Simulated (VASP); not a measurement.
# NaMgF3 (Pm-3m) in VASP: relaxation of cell and atoms with r2SCAN

Aim: the relaxation of cell and atoms of NaMgF3 with r2SCAN.

All numbers are computed with VASP 6.6.1; they aren't measurements. Logs are shortened: lines on timing, memory, paths and dates and some standing lists are left out, and cuts for length are marked.

## 1. The cell of the first run

Symmetry: Pm-3m, No. 221, cubic system. The conventional cell has a = 3.876 Å, b = 3.876 Å, c = 3.876 Å, α = 90.00°, β = 90.00°, γ = 90.00°. Within 3.6 Å of Na (site symmetry m-3m) lie 12 F at 2.74 Å and 8 Mg at 3.36 Å. Within 2.6 Å of Mg (site symmetry m-3m) lie 6 F at 1.94 Å. Within 2.6 Å of F (site symmetry 4/mmm) lie 2 Mg at 1.94 Å.

## 2. Relaxation of cell and atoms, r2SCAN

POSCAR

```
NaMgF3
1.0
    3.8760000000      0.0000000000      0.0000000000
    0.0000000000      3.8760000000      0.0000000000
    0.0000000000      0.0000000000      3.8760000000
Na Mg F
1 1 3
Direct
    0.0000000000      0.0000000000      0.0000000000
    0.5000000000      0.5000000000      0.5000000000
    0.5000000000      0.5000000000      0.0000000000
    0.0000000000      0.5000000000      0.5000000000
    0.5000000000      0.0000000000      0.5000000000
```

INCAR.step1

```
  PREC = Accurate
  ENCUT = 600
  ISMEAR = 0
  SIGMA = 0.02
  LREAL = False
  LASPH = True
  NELM = 100
  GGA = PE
  ALGO = Normal
  EDIFF = 1E-4
  LWAVE = True
  LCHARG = False
```

INCAR.step2

```
  PREC = Accurate
  ENCUT = 600
  EDIFF = 1E-6
  ISMEAR = 0
  SIGMA = 0.02
  LREAL = False
  LASPH = True
  NELM = 100
  ALGO = Normal
  ISIF = 3
  LWAVE = False
  LCHARG = False
  METAGGA = R2SCAN
  LMIXTAU = True
  IBRION = 2
  NSW = 100
  EDIFFG = -0.005
  ISTART = 1
```

KPOINTS

```
regular mesh
0
Gamma
  6 6 6
```

Potentials or basis: VASP PAW PBE potentials, release 64 (Na_pv, Mg, F).

Launch:

```bash
> cat potpaw_PBE.64/Na_pv/POTCAR potpaw_PBE.64/Mg/POTCAR potpaw_PBE.64/F/POTCAR > POTCAR
> cp INCAR.step1 INCAR
> mpirun -np 1 vasp_std > vasp.out
> cp INCAR.step2 INCAR
> mpirun -np 1 vasp_std > vasp.out
```

OUTCAR:

```text
PREC = Accurate
   ENCUT = 600
   EDIFF = 1E-6
   ISMEAR = 0
   LREAL = False
   LASPH = True
   NELM = 100
   ISIF = 3
   METAGGA = R2SCAN
   IBRION = 2
   NSW = 100
   EDIFFG = -0.005
   ISTART = 1

 ion  position               nearest neighbor table
   1  0.000  0.000  0.000-
   2  0.500  0.500  0.500-   3 1.94   4 1.94   5 1.94   3 1.94   5 1.94   4 1.94
   3  0.500  0.500  0.000-   2 1.94   2 1.94
   4  0.000  0.500  0.500-   2 1.94   2 1.94
   5  0.500  0.000  0.500-   2 1.94   2 1.94

  LATTYP: Found a simple cubic cell.
 ALAT       =     3.8760000000

  Lattice vectors:

 A1 = (   3.8760000000,   0.0000000000,   0.0000000000)
 A2 = (   0.0000000000,   3.8760000000,   0.0000000000)
 A3 = (   0.0000000000,   0.0000000000,   3.8760000000)

Analysis of symmetry for initial positions (statically):
=====================================================================
 Subroutine PRICEL returns:
 Original cell was already a primitive cell.

 Routine SETGRP: Setting up the symmetry group for a
 simple cubic supercell.

 Subroutine GETGRP returns: Found 48 space group operations
 (whereof 48 operations were pure point group operations)
 out of a pool of 48 trial point group operations.

The static configuration has the point symmetry O_h .

Analysis of symmetry for dynamics (positions and initial velocities):
=====================================================================
 Subroutine PRICEL returns:
 Original cell was already a primitive cell.

 Routine SETGRP: Setting up the symmetry group for a
 simple cubic supercell.

 Subroutine GETGRP returns: Found 48 space group operations
 (whereof 48 operations were pure point group operations)
 out of a pool of 48 trial point group operations.

The dynamic configuration has the point symmetry O_h .

 Subroutine INISYM returns: Found 48 space group operations
 (whereof 48 operations are pure point group operations),
 and found     1 'primitive' translations

----------------------------------------------------------------------------------------

                                     Primitive cell

  volume of cell :      58.2306

  direct lattice vectors                    reciprocal lattice vectors
     3.876000000  0.000000000  0.000000000     0.257997936  0.000000000  0.000000000
     0.000000000  3.876000000  0.000000000     0.000000000  0.257997936  0.000000000
     0.000000000  0.000000000  3.876000000     0.000000000  0.000000000  0.257997936

  length of vectors
     3.876000000  3.876000000  3.876000000     0.257997936  0.257997936  0.257997936

  position of ions in fractional coordinates (direct lattice)
     0.000000000  0.000000000  0.000000000
     0.500000000  0.500000000  0.500000000
     0.500000000  0.500000000  0.000000000
     0.000000000  0.500000000  0.500000000
     0.500000000  0.000000000  0.500000000

  ion indices of the primitive-cell ions
   primitive index   ion index
                 1           1
                 2           2
                 3           3
                 4           4
                 5           5

----------------------------------------------------------------------------------------

 KPOINTS: regular mesh

Automatic generation of k-mesh.
 Grid dimensions read from file:
[... 62 lines left out ...]
   EDIFFG = -.5E-02   stopping-criterion for IOM
   NSW    =    100    number of steps for IOM
   IBRION =      2    ionic relax: 0-MD 1-quasi-New 2-CG
   NFREE  =      1    steps in history (QN), initial steepest desc. (CG)
   ISIF   =      3    stress and relaxation
   ISYM   =      2    0-nonsym 1-usesym 2-fastsym
   POTIM  = 0.5000    time-step for ionic-motion
   TEBEG  =    0.0;   TEEND  =   0.0 temperature during run
   PSTRESS=    0.0 pullay stress
   NELECT =      30.0000    total number of electrons
   NUPDOWN=      -1.0000    fix difference up-down
   EMIN   =  10.00;   EMAX   =-10.00  energy-range for DOS
   EFERMI =   0.00;   METHOD = LEGACY
   ISMEAR =     0;   SIGMA  =   0.02  broadening in eV -4-tet -1-fermi 0-gaus
   EFERMI_NEDOS =   21; number of points for ismear=-14 and -15
   IALGO  =     38    algorithm
   IMIX   =      4    mixing-type and parameters
     AMIX     =   0.40;   BMIX     =  1.00
     AMIX_MAG =   1.60;   BMIX_MAG =  1.00
  volume/ion in A,a.u.               =      11.65        78.59
  Fermi-wavevector in a.u.,A,eV,Ry     =   1.312396  2.480068 23.434438  1.722383
  Thomas-Fermi vector in A             =   2.442791
   LORBIT       =      0    0 simple, 1 ext, 2 COOP (PROOUT), +10 PAW based schemes
   METAGGA = R2SCAN    functional components
   LHFCALC =     F    Hartree Fock is set to
   AEXX    =    0.0000 exact exchange contribution
   IVDW    =     0    specifies the selected vdW correction
   LEPSILON=     F    determine dielectric tensor
   LRPA    =     F    only Hartree local field effects (RPA)
 conjugate gradient relaxation of ions
 non-spin polarized calculation
 Gauss-broadening in eV      SIGMA  =   0.02
  energy-cutoff  :      600.00
  volume of cell :       58.23
 maximum number of plane-waves:      1980
 NGX is ok and might be reduce to    32
   NGX = 15   NGY = 15   NGZ = 15

--------------------------------------- Ionic step        1  -------------------------------------------

 number of electron      29.9999963 magnetization

 Free energy of the ion-electron system (eV)
  ---------------------------------------------------
  ext. energy  EPLUGINS =         0.00000000
  ---------------------------------------------------
  free energy    TOTEN  =       -34.42788184 eV

  energy without entropy =      -34.42788184  energy(sigma->0) =      -34.42788184

------------------------ aborting loop because EDIFF is reached ----------------------------------------

  FORCE on cell =-STRESS in cart. coord.  units (eV):
  Direction    XX          YY          ZZ          XY          YZ          ZX
  --------------------------------------------------------------------------------------
  -------------------------------------------------------------------------------------
  Total       -0.0926271     -0.0926271     -0.0926271     -0.0000000      0.0000000     -0.0000000
  in kB       -2.5485758     -2.5485758     -2.5485758     -0.0000000      0.0000000     -0.0000000
  external PRESSURE =      -2.5485758 kB  Pullay stress =       0.0000000 kB

 VOLUME and BASIS-vectors are now :
 -----------------------------------------------------------------------------
  energy-cutoff  :      600.00
  volume of cell :       58.23
      direct lattice vectors                 reciprocal lattice vectors
     3.876000000  0.000000000  0.000000000     0.257997936  0.000000000  0.000000000
     0.000000000  3.876000000  0.000000000     0.000000000  0.257997936  0.000000000
     0.000000000  0.000000000  3.876000000     0.000000000  0.000000000  0.257997936

 POSITION                                       TOTAL-FORCE (eV/Angst)
 -----------------------------------------------------------------------------------
      0.00000      0.00000      0.00000         0.000000      0.000000      0.000000
      1.93800      1.93800      1.93800         0.000000      0.000000      0.000000
      1.93800      1.93800      0.00000         0.000000      0.000000      0.000000
      0.00000      1.93800      1.93800         0.000000      0.000000      0.000000
      1.93800      0.00000      1.93800         0.000000      0.000000      0.000000
 -----------------------------------------------------------------------------------
    total drift:                                0.000000     -0.000000     -0.000000

  FREE ENERGIE OF THE ION-ELECTRON SYSTEM (eV)
  ---------------------------------------------------
  free  energy   TOTEN  =       -34.4278818365 eV

  energy  without entropy=      -34.4278818365  energy(sigma->0) =      -34.42788184

--------------------------------------- Ionic step        2  -------------------------------------------

 number of electron      29.9999963 magnetization

 Free energy of the ion-electron system (eV)
  ---------------------------------------------------
  ext. energy  EPLUGINS =         0.00000000
  ---------------------------------------------------
  free energy    TOTEN  =       -34.42803387 eV

  energy without entropy =      -34.42803387  energy(sigma->0) =      -34.42803387

 E-fermi :  -1.7997     XC(G=0):  -9.9680

 val. band max:       -1.9668987865   @ k =   0.5000   0.5000   0.5000
 cond. band min:       5.1723113590   @ k =   0.0000   0.0000   0.0000
 fundamental gap:      7.1392101455
 Fermi energy:        -1.7996524725

 k-point     1 :       0.0000    0.0000    0.0000
  band No.  band energies     occupation
      1     -23.5519      2.00000
      2     -22.7137      2.00000
      3     -22.7137      2.00000
      4     -22.6721      2.00000
      5     -22.6721      2.00000
      6     -22.6721      2.00000
[... 417 lines left out ...]
      6     -22.6821      2.00000
[... 11 lines left out ...]
     18      12.3245      0.00000
     19      12.3245      0.00000

------------------------ aborting loop because EDIFF is reached ----------------------------------------

  FORCE on cell =-STRESS in cart. coord.  units (eV):
  Direction    XX          YY          ZZ          XY          YZ          ZX
  --------------------------------------------------------------------------------------
  -------------------------------------------------------------------------------------
  Total       -0.0218283     -0.0218283     -0.0218283     -0.0000000      0.0000000     -0.0000000
  in kB       -0.6022054     -0.6022054     -0.6022054     -0.0000000      0.0000000     -0.0000000
  external PRESSURE =      -0.6022054 kB  Pullay stress =       0.0000000 kB

 VOLUME and BASIS-vectors are now :
 -----------------------------------------------------------------------------
  energy-cutoff  :      600.00
  volume of cell :       58.07
      direct lattice vectors                 reciprocal lattice vectors
     3.872535957  0.000000000 -0.000000000     0.258228719  0.000000000 -0.000000000
    -0.000000000  3.872535957  0.000000000    -0.000000000  0.258228719 -0.000000000
     0.000000000  0.000000000  3.872535957     0.000000000  0.000000000  0.258228719

 POSITION                                       TOTAL-FORCE (eV/Angst)
 -----------------------------------------------------------------------------------
      0.00000      0.00000      0.00000        -0.000000     -0.000000      0.000000
      1.93627      1.93627      1.93627        -0.000000     -0.000000      0.000000
      1.93627      1.93627     -0.00000        -0.000000     -0.000000      0.000000
      0.00000      1.93627      1.93627         0.000000      0.000000      0.000000
      1.93627      0.00000      1.93627        -0.000000      0.000000      0.000000
 -----------------------------------------------------------------------------------
    total drift:                                0.000000     -0.000000     -0.000000

  FREE ENERGIE OF THE ION-ELECTRON SYSTEM (eV)
  ---------------------------------------------------
  free  energy   TOTEN  =       -34.4280338685 eV

  energy  without entropy=      -34.4280338685  energy(sigma->0) =      -34.42803387

 reached required accuracy - stopping structural energy minimisation
```

Run time: 45 s. Hardware: 1 thread of Intel Xeon 6975P-C (Granite Rapids), shared host; peak memory 0.2 GiB.

Results:

- Free energy: -34.4280 eV
- Relaxed volume: 11.61 Å³/atom
- Relaxed cell: a = 3.873 Å, b = 3.873 Å, c = 3.873 Å, α = 90.00°, β = 90.00°, γ = 90.00°
- Space group after relaxing (to 0.1 Å): Pm-3m (No. 221)
- Energy gained by relaxing: 0.0 meV/atom
- Ionic steps: 2
- Pressure after relaxing: -0.1 GPa
- Band gap on the k mesh: 7.14 eV (least direct gap 7.60 eV)

The path:
| step | energy change (eV) | largest force (eV/Å) | pressure (GPa) | volume (Å³) |
| --- | --- | --- | --- | --- |
| 1 | 0.0000 | 0.0000 | -0.25 | 58.23 |
| 2 | -0.0002 | 0.0000 | -0.06 | 58.07 |

Final structure:
```cif
data_structure
_symmetry_space_group_name_H-M 'P 1'
_symmetry_Int_Tables_number 1
_cell_length_a 3.8725
_cell_length_b 3.8725
_cell_length_c 3.8725
_cell_angle_alpha 90.000
_cell_angle_beta 90.000
_cell_angle_gamma 90.000
_cell_volume 58.07
loop_
_atom_site_label
_atom_site_type_symbol
_atom_site_fract_x
_atom_site_fract_y
_atom_site_fract_z
_atom_site_occupancy
Na1 Na 0.00000 0.00000 0.00000 1
Mg1 Mg 0.50000 0.50000 0.50000 1
F1 F 0.50000 0.50000 0.00000 1
F2 F 0.00000 0.50000 0.50000 1
F3 F 0.50000 0.00000 0.50000 1
```

Levels at points of the mesh, in eV from the valence-band top:
| k point | band 12 | band 13 | band 14 | band 15 | band 16 | band 17 | band 18 | band 19 |
| --- | --- | --- | --- | --- | --- | --- | --- | --- |
| (0.00, 0.00, 0.00) | -0.71 | -0.46 | -0.46 | -0.46 | 7.14 | 14.49 | 14.49 | 15.31 |
| (0.50, 0.00, 0.00) | -1.12 | -0.93 | -0.55 | -0.55 | 10.21 | 10.63 | 16.11 | 16.43 |
| (0.50, 0.50, 0.00) | -1.22 | -1.12 | -1.12 | -0.01 | 11.96 | 12.47 | 12.47 | 14.78 |
| (0.50, 0.50, 0.50) | -1.21 | 0.00 | 0.00 | 0.00 | 11.74 | 14.29 | 14.29 | 14.29 |

Caveat: the PAW data sets were made with another functional, which shifts forces and pressure a little. r2SCAN opens gaps a little over a GGA but as a rule still falls short of measured ones.
